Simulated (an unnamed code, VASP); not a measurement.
# CsCl: VASP beside the unnamed code

Aim: how closely do two programs agree when they are given the same cell, functional and k mesh? The cell is taken from a series of VASP runs on this material, whose earlier steps may have relaxed, scaled or displaced it; both programs get it as it stands.

Program: the unnamed code. Level of theory: plane waves, with VASP 6.6.1 beside it; relaxation of cell and atoms at PBEsol. Results are calculated unless marked as measured.

### Step 1. The structure

It takes space group Pm-3m (No. 221, cubic). Conventional cell: a = 4.072 Å, b = 4.072 Å, c = 4.072 Å, α = 90.00°, β = 90.00°, γ = 90.00°. Nearest to Cs lie 8 Cl at 3.53 Å. Nearest to Cl lie 8 Cs at 3.53 Å. Farther neighbours and most contacts between anions are not listed.

Structure file:

```cif
data_structure
_symmetry_space_group_name_H-M 'P 1'
_symmetry_Int_Tables_number 1
_cell_length_a 4.0720
_cell_length_b 4.0720
_cell_length_c 4.0720
_cell_angle_alpha 90.000
_cell_angle_beta 90.000
_cell_angle_gamma 90.000
_cell_volume 67.52
loop_
_atom_site_label
_atom_site_type_symbol
_atom_site_fract_x
_atom_site_fract_y
_atom_site_fract_z
_atom_site_occupancy
Cs1 Cs 0.00000 0.00000 0.00000 1
Cl2 Cl 0.50000 0.50000 0.50000 1
```

### Step 2. VASP: relaxation of cell and atoms, PBEsol

The relaxed volume is the usual yardstick between codes: its relative difference is about their pressure difference at one cell divided by the bulk modulus.

Lines of VASP's logs that name or quote its potential files are left out.

Contents of INCAR:

```
SYSTEM = CsCl
PREC = Accurate
ENCUT = 450
EDIFF = 1E-06
NELM = 100
ISMEAR = 0
SIGMA = 0.03
LREAL = .FALSE.
ALGO = Normal
GGA = PS
NBANDS = 14
LORBIT = 11
LWAVE = .FALSE.
LCHARG = .FALSE.
KPAR = 4
IBRION = 2
NSW = 50
ISIF = 3
EDIFFG = -0.006
```

Contents of POSCAR:

```
CsCl
1.0
    4.0720446399      0.0000000000      0.0000000000
    0.0000000000      4.0720446399      0.0000000000
    0.0000000000      0.0000000000      4.0720446399
Cs Cl
1 1
Direct
    0.0000000000      0.0000000000      0.0000000000
    0.5000000000      0.5000000000      0.5000000000
```

Contents of KPOINTS:

```
Automatic mesh
0
Gamma
6 6 6
0 0 0
```

Potentials, in the order of the species: Cs_sv and Cl (PBE family, release 64).

Run with:

```bash
mpirun -np 4 vasp_std
```

Numbers of over 12 decimals in the logs are rounded to 6 here.

What it wrote:

```text
[banner, memory and clock lines left out]
running    4 mpi-ranks, on    1 nodes
 distrk:  each k-point on    1 cores,    4 groups
 distr:  one band on    1 cores,    1 groups

 POSCAR found type information on POSCAR CsCl
 POSCAR found :  2 types and       2 ions
|                                                                             |
|               ----> ADVICE to this user running VASP <----                  |
|                                                                             |
|     You enforced a specific xc type in the INCAR file but a different       |
|     [... a line on the potential file left out ...]
|     I HOPE YOU KNOW WHAT YOU ARE DOING!                                     |
|                                                                             |

 LDA part: xc-table for (Slater+PW92), standard interpolation
 POSCAR, INCAR and KPOINTS ok, starting setup
 FFT: planning ... GRIDC
 FFT: planning ... GRID_SOFT
 FFT: planning ... GRID
 WAVECAR not read
 entering main loop
       N       E                     dE             d eps       ncg     rms          rms(c)
DAV:   1     0.875853389716E+02    0.87585E+02   -0.63664E+03   560   0.885E+02
DAV:   2    -0.722985076048E+00   -0.88308E+02   -0.81079E+02   770   0.165E+02
DAV:   3    -0.713850809811E+01   -0.64155E+01   -0.63920E+01   776   0.482E+01
DAV:   4    -0.719558570601E+01   -0.57078E-01   -0.57068E-01   626   0.563E+00
DAV:   5    -0.719622981368E+01   -0.64411E-03   -0.64410E-03   734   0.606E-01    0.214E+00
DAV:   6    -0.688644618106E+01    0.30978E+00   -0.35055E-01   668   0.368E+00    0.146E+00
DAV:   7    -0.684686969052E+01    0.39576E-01   -0.11953E-01   686   0.200E+00    0.915E-01
DAV:   8    -0.684548865870E+01    0.13810E-02   -0.14194E-02   644   0.774E-01    0.147E-01
DAV:   9    -0.684531608433E+01    0.17257E-03   -0.18017E-03   698   0.259E-01    0.852E-02
DAV:  10    -0.684540875669E+01   -0.92672E-04   -0.21547E-04   626   0.108E-01    0.135E-02
DAV:  11    -0.684541741090E+01   -0.86542E-05   -0.23852E-05   668   0.331E-02    0.102E-02
DAV:  12    -0.684541663574E+01    0.77516E-06   -0.59345E-06   668   0.153E-02
   1 F= -.68454166E+01 E0= -.68454166E+01  d E =-.684542E+01
 curvature:   0.00 expect dE= 0.000E+00 dE for cont linesearch  0.000E+00
 trial: gam= 0.00000 g(F)=  0.000E+00 g(S)=  0.315E-05 ort = 0.000E+00 (trialstep = 0.100E+01)
 search vector abs. value=  0.315E-05
 reached required accuracy - stopping structural energy minimisation
```

Parts of OUTCAR (step 2):

```text
ion  position               nearest neighbor table
   1  0.000  0.000  0.000-
   2  0.500  0.500  0.500-

  LATTYP: Found a simple cubic cell.
 ALAT       =     4.0720446399

 Subroutine GETGRP returns: Found 48 space group operations
 (whereof 48 operations were pure point group operations)

The static configuration has the point symmetry O_h .

 Found     20 irreducible k-points:

   k-points           NKPTS =     20   k-points in BZ     NKDIM =     20   number of bands    NBANDS=     14

   dimension x,y,z NGX =    28 NGY =   28 NGZ =   28
   dimension x,y,z NGXF=    56 NGYF=   56 NGZF=   56

   ENCUT  =  450.0 eV  33.07 Ry    5.75 a.u.   7.04  7.04  7.04*2*pi/ulx,y,z

   NELECT =      16.0000    total number of electrons

 k-points in reciprocal lattice and weights: Automatic mesh
   0.00000000  0.00000000  0.00000000       0.005
   0.16666667  0.00000000  0.00000000       0.028
   0.33333333  0.00000000  0.00000000       0.028
   0.50000000  0.00000000  0.00000000       0.014
   0.16666667  0.16666667  0.00000000       0.056
   0.33333333  0.16666667  0.00000000       0.111
   0.50000000  0.16666667  0.00000000       0.056
   0.33333333  0.33333333  0.00000000       0.056
   0.50000000  0.33333333  0.00000000       0.056
[...]
0.50000000  0.50000000  0.33333333       0.028
   0.50000000  0.50000000  0.50000000       0.005

 average (electrostatic) potential at core
       1 -48.8324       2 -92.9932

 E-fermi :  -0.0153

 k-point     1 :       0.0000    0.0000    0.0000
  band No.  band energies     occupation
    ...
      4      -5.9808      2.00000
      5      -5.9808      2.00000
      6      -0.2089      2.00000
      7      -0.2089      2.00000
      8      -0.2089      2.00000
      9       5.0054      0.00000
     10       5.0082      0.00000
     11       5.0082      0.00000
     12       9.9189      0.00000
     13       9.9189      0.00000
    ...

 k-point     2 :       0.1667    0.0000    0.0000
  band No.  band energies     occupation
    ...
      4      -5.9401      2.00000
      5      -5.9401      2.00000
      6      -0.5980      2.00000
      7      -0.2768      2.00000
      8      -0.2768      2.00000
      9       5.2034      0.00000
     10       5.6070      0.00000
     11       5.7711      0.00000
     12       9.6896      0.00000
     13       9.6896      0.00000
    ...

 k-point     3 :       0.3333    0.0000    0.0000
  band No.  band energies     occupation
    ...
      4      -5.8555      2.00000
      5      -5.8555      2.00000
      6      -1.2317      2.00000
      7      -0.4188      2.00000
      8      -0.4188      2.00000
      9       5.7172      0.00000
     10       6.7956      0.00000
     11       7.5688      0.00000
     12       9.4356      0.00000
     13       9.4356      0.00000
    ...

  Total       -0.0066017     -0.0066017     -0.0066017     -0.0000000     -0.0000000     -0.0000000
  in kB       -0.1566506     -0.1566506     -0.1566506     -0.0000000     -0.0000000     -0.0000000
  external PRESSURE =      -0.1566506 kB  Pullay stress =       0.0000000 kB

  energy-cutoff  :      450.00
  volume of cell :       67.52
      direct lattice vectors                 reciprocal lattice vectors
     4.072044640  0.000000000  0.000000000     0.245576876  0.000000000  0.000000000
     0.000000000  4.072044640  0.000000000     0.000000000  0.245576876  0.000000000
     0.000000000  0.000000000  4.072044640     0.000000000  0.000000000  0.245576876

 POSITION                                       TOTAL-FORCE (eV/Angst)
 -----------------------------------------------------------------------------------
      0.00000      0.00000      0.00000         0.000000      0.000000      0.000000
      2.03602      2.03602      2.03602         0.000000      0.000000      0.000000
 -----------------------------------------------------------------------------------
    total drift:                                0.000000      0.000000      0.000000

  FREE ENERGIE OF THE ION-ELECTRON SYSTEM (eV)
  ---------------------------------------------------
  free  energy   TOTEN  =        -6.8454166357 eV

  energy  without entropy=       -6.8454166357  energy(sigma->0) =       -6.84541664

 reached required accuracy - stopping structural energy minimisation

 total charge
# of ion       s       p       d       tot
------------------------------------------
    1        1.849   4.691   0.035   6.575
    2        1.581   3.521   0.000   5.102
--------------------------------------------------
tot          3.430   8.213   0.035  11.678

[... 3 further parts left out ...]
```

### Step 3. The unnamed code: relaxation of cell and atoms, PBEsol

The unnamed code runs on its default PAW (the set named soft_2) files.

The same cell, functional, mesh and smearing now go to the unnamed code, which takes its cutoff from its data sets.

Contents of input.yaml:

```yaml
crystal:
  lattice:
    - [4.0720446399, 0.0, 0.0]
    - [0.0, 4.0720446399, 0.0]
    - [0.0, 0.0, 4.0720446399]
  atoms:
    - { symbol: Cs, position: [0.0, 0.0, 0.0] }
    - { symbol: Cl, position: [0.5, 0.5, 0.5] }
hamiltonian:
  xc: pbesol
  pseudopotentials: { kind: paw }
kpoints:
  mp_grid: { grid: [6, 6, 6] }
scf:
  occupations: { method: gaussian, width: 0.03 }
relax:
  f_tol: 0.01
  max_steps: 60
  cell: { stress_tol: 0.05 }
output:
  forces: true
  stress: true
  write_density: true
  write_potential: true
  elf: true
  volumetric_format: npy
```

Run with:

```bash
dft run input.yaml --threads 4 --pin off --max-ram 9216MiB --backend cpu --events-out ev --progress --plain --runs-dir out
```

What it wrote:

```text
Engine: dft, aarch64-unknown-linux-gnu
Pseudopotentials: kind: paw
Pseudopotential: Cs, paw, valence charge 9, recommended cutoff 420 eV (normal), Cs.paw
Pseudopotential: Cl, paw, valence charge 7, recommended cutoff 420 eV (normal), Cl.paw
Functional definition: PBEsol
  exchange = pbesol_x
  correlation = pbesol_c
Crystal: 2 atoms, lattice volume = 67.521 Å³
Basis set: ecut = 420 eV, 1357 PW (Γ), exchange–correlation on 60×60×60 points (8 copies of the dense FFT grid, shifted against one another)
Bands: 12, of which v1, the nominal top of the filled ones, is band 8 counted from 1 (7 counted from 0)
Symmetry: 48 space group operations
Space group: Pm-3m (ITA 221), of the structure as read, at distance tolerance 4.1e-5 Å
k-points: 20 of 216
Non-local potential: Cs, projectors of the file, l = 0: 3, l = 1: 2, l = 2: 2, l = 3: 2
Non-local potential: Cl, projectors of the file, l = 0: 2, l = 1: 2, l = 2: 2
PAW form: soft (Blöchl's): semilocal exchange-correlation on the pseudo side does not see the compensation charge
PAW frozen core: Cs, regenerated for the run's functional, and the local potential with it (the file was generated under x = pbe(κ = 0.804, μ = 0.219515), c = pbe(β = 0.066725))
PAW frozen core: Cl, regenerated for the run's functional, and the local potential with it (the file was generated under x = pbe(κ = 0.804, μ = 0.219515), c = pbe(β = 0.066725))
PAW one-centre angular grid: Cs, 194 points (default); XC on 64 Gauss nodes
PAW one-centre angular grid: Cl, 110 points (default); XC on 64 Gauss nodes
Initial density: superposition of atomic densities (neutral atoms: chi_scale 0, normalization atom), corrected by the library's trained network
Initial wavefunctions: pseudopotential atomic-orbital guess
Functional: x = pbesol(κ = 0.804, μ = 0.123457), c = pbesol(β = 0.046)
SCF iter   1: F=—  HF=-6650.525235 eV  |F-HF|=—  |Δ(HF+E_count)|=         —  Δρ=3.44e-3  dr2=1.30e-2  ethr=1.77e-3  ⟨swp⟩=7.5  Hψ=1677  notcnv=0
preconditioner: auto → none  [insulator: Δε(μ)=5.120 eV  Ē_g=12.072 eV  σ=0.030 eV  W_gap=1.00  n_scr=6 (ndim 8)  ℏωp=16.9 eV  f_vac=0.000  D(μ)=0.00/eV (n_scr^D=0)  ε∞_Penn≈3.0]
SCF iter   2: F=—  HF=-6650.521963 eV  |F-HF|=—  |Δ(HF+E_count)|=   3.27e-3  Δρ=1.14e-3  dr2=6.61e-4  ethr=8.12e-5  ⟨swp⟩=2.4  Hψ=626  notcnv=0
SCF iter   3: F=—  HF=-6650.521925 eV  |F-HF|=—  |Δ(HF+E_count)|=   3.80e-5  Δρ=5.04e-4  dr2=1.26e-4  ethr=4.13e-6  ⟨swp⟩=2.1  Hψ=350  notcnv=0
SCF iter   4: F=—  HF=-6650.521977 eV  |F-HF|=—  |Δ(HF+E_count)|=   5.19e-5  Δρ=1.20e-4  dr2=7.11e-6  ethr=7.86e-7  ⟨swp⟩=2.1  Hψ=380  notcnv=0
SCF iter   5: F=—  HF=-6650.521980 eV  |F-HF|=—  |Δ(HF+E_count)|=   3.63e-6  Δρ=1.39e-5  dr2=8.63e-8  ethr=4.45e-8  ⟨swp⟩=2.0  Hψ=400  notcnv=0
SCF iter   6: F=-6650.521981 eV  HF=-6650.521981 eV  |F-HF|=2.46e-10  |Δ(HF+E_count)|=   1.00e-7  Δρ=1.31e-6  dr2=2.05e-9  ethr=5.39e-10  ⟨swp⟩=6.0  Hψ=1411  notcnv=0
SCF 1 converged in 6 iterations: F = -6650.521981 eV  dr2 = 2.05e-9
  greatest PAW one-centre occupation: 0.926 electrons in one spin orbital (limit 2), on the Cs atom at site 0 (counted from 0), in its partial waves of l = 0
relax step   1: F+E_penalty+E_count = -6650.52198057 eV  Δ(F+E_penalty+E_count) = +0.000e0 eV  max|allowed force component| = 4.174e-30 eV/Å  Δτ_max = 0.0000 Å  P = -0.051 GPa  Ω = 67.521 Å³  (6 SCF iters, dr2 threshold 1.00e-7 eV, accepted)
[...]
relax step   2: F+E_penalty+E_count = -6650.52200234 eV  Δ(F+E_penalty+E_count) = -2.177e-5 eV  max|allowed force component| = 5.999e-31 eV/Å  Δτ_max = 0.0000 Å  P = -0.028 GPa  Ω = 67.434 Å³  energy of the carried Pulay correction = +3.442e-7 eV  (4 SCF iters, dr2 threshold 6.55e-9 eV, accepted)
[...]
relax step   3: F+E_penalty+E_count = -6650.52200201 eV  Δ(F+E_penalty+E_count) = +3.314e-7 eV  max|allowed force component| = 3.369e-31 eV/Å  Δτ_max = 0.0000 Å  P = -0.028 GPa  Ω = 67.434 Å³  stress off target by 2.76e-2 GPa  SCF on the basis re-selected at this cell (its energy is not comparable with the rows above)  (5 SCF iters)
basis re-selected at this cell: Δ(F+E_penalty+E_count) = +3.314e-7 eV, ΔP = -0.000 GPa vs the last step (what re-selecting the basis moved, of the pressure what is left beyond the Pulay correction that the steps carried, after the strain that the cell walked since its last selection, with what the two solves' SCF thresholds leave and, on support functions, any second-order correction that the steps lacked; it is no m [...]
SCF converged after 5 iterations
Free energy (F): -6650.522002 eV
Harris-Foulkes:  -6650.522002 eV  (|F-HF|=5.46e-12)
Internal energy: -6650.522002 eV  (E = F + TS)
E sigma→0 (E₀):  -6650.522002 eV
Fermi energy:    5.868587 eV
--- Per-component energies (eV) ---
  E_band       = -50.066490
  E_kinetic    = 304.258402
  E_local      = -411.248099  (includes V_loc(G=0)·N_el)
  E_nonlocal   = 60.087948
  E_hartree    = 132.451553
  E_xc         = -279.799339
  E_vxc        = -249.032278  (∫ρ·V_xc dr)
  E_paw        = -5625.316011  (= ΣΔE_a)
  E_vpaw       = -19.035626  (= ΣTr[D̂ρ^β])
  E_aug_tail   = 0.000093  (compensation charges beyond the density's cutoff)
  E_ewald      = -831.179141
  E_core_change = 0.222592  (= ΣΔE_core)
  E_smearing   = -0.000000  (= −TS)
  E_closure    = 0.000000  (closes the sum)
  Σ components = -6650.522002   (vs F -6650.522002, Δ=0.00e0)
--- Forces (eV/Å), atoms counted from 1 ---
  atom   1  Cs    -0.00000000    -0.00000000    -0.00000000
  atom   2  Cl     0.00000000     0.00000000    -0.00000000
  max |Σ_I F_I| component: 9.04e-31 eV/Å
--- Stress (GPa, compression-positive) ---
       -0.027637      -0.000000      -0.000000
       -0.000000      -0.027637      -0.000000
       -0.000000      -0.000000      -0.027637
  P = ⅓ Tr σ = -0.0276 GPa (-0.276 kbar)
--- Band table (eV; the first three rows and the last of 20) ---
  k-point 0: bands = [... 4 lower, -2.4974, 3.2541, 3.2541, 3.2541, 8.4830, 8.4830, 8.4873, 13.3787]
  k-point 1: bands = [... 4 lower, -2.4563, 2.8665, 3.1873, 3.1873, 8.6755, 9.0805, 9.2446, 13.1264]
  k-point 2: bands = [... 4 lower, -2.3710, 2.2350, 3.0475, 3.0475, 9.1878, 10.2684, 11.0344, 12.8582]
  k-point 19: bands = [... 4 lower, -3.0900, 2.0258, 2.0258, 2.0258, 11.8458, 11.8458, 11.8458, 13.7513]
--- Relaxed structure (2 steps of the walk, 2 accepted, 1 SCFs on fresh bases) ---
  F+E_penalty+E_count = -6650.52200201 eV   max|allowed force component| = 3.369e-31 eV/Å   (the final SCF, on the basis selected at the relaxed cell)
  cell:  # Å, volume = 67.4338 Å³
    - [4.070294, 0, 0]
    - [0, 4.070294, 0]
    - [0, 0, 4.070294]
  atoms:
    - { symbol: Cs, position: [0, 0, 0] }
    - { symbol: Cl, position: [0.5, 0.5, 0.5] }
```

Run time: 1.3 s. Hardware: 4 threads of Arm Neoverse V1, shared host; peak memory 0.34 GiB.

### Step 4. Side by side

Known differences besides the potentials themselves: both relaxations stop at a tolerance, which leaves soft axes loose, and VASP keeps its plane-wave basis; the cutoff is 420 eV in the unnamed code and 450 eV in VASP; the unnamed code makes its cores anew for this functional, VASP keeps those of its PBE data sets; VASP leaves aspherical gradient terms in its spheres out (LASPH is not set), the unnamed code keeps them; the unnamed code adds a Pulay correction to the stress that steers its cell, VASP none. Total energies have different zeros and are not compared.

The two programs side by side:

```
                                         quantity  unnamed  VASP  difference
                                      volume (Å³)   67.43  67.52     -0.13 %
edge a after relaxation, in the typed setting (Å)   4.070  4.072     -0.04 %
```

The walks stopped with -0.03 GPa left in the unnamed code and -0.02 GPa in VASP; each walk ends within a tolerance, so the volume difference is uncertain by about these residues over the bulk modulus, most in soft cells.

### Step 5. Summary of results

```json
{
  "difference in volume (relaxation of cell and atoms, PBEsol)": "-0.13 %"
}
```

In words: The difference in volume is -0.13 % (relaxation of cell and atoms, PBEsol), within the 1.2 % picked in this series as the mark of a large difference, as far as the stopping tolerances let one tell. How closely two codes agree says nothing of how well the functional describes the real material.

[Lines on the potential files, build, host, timing and source positions are cut from VASP's logs without a mark.]

[Logs are printed without paths, hosts, clocks, repeated set-up lines and the standing remarks that a program may print on its own settings, such as how far it seeks lower states.]

[Hosts, paths, dates, database ids (printed as entryN), source tags and the programs' standing remarks are cut or masked in the printed files.]
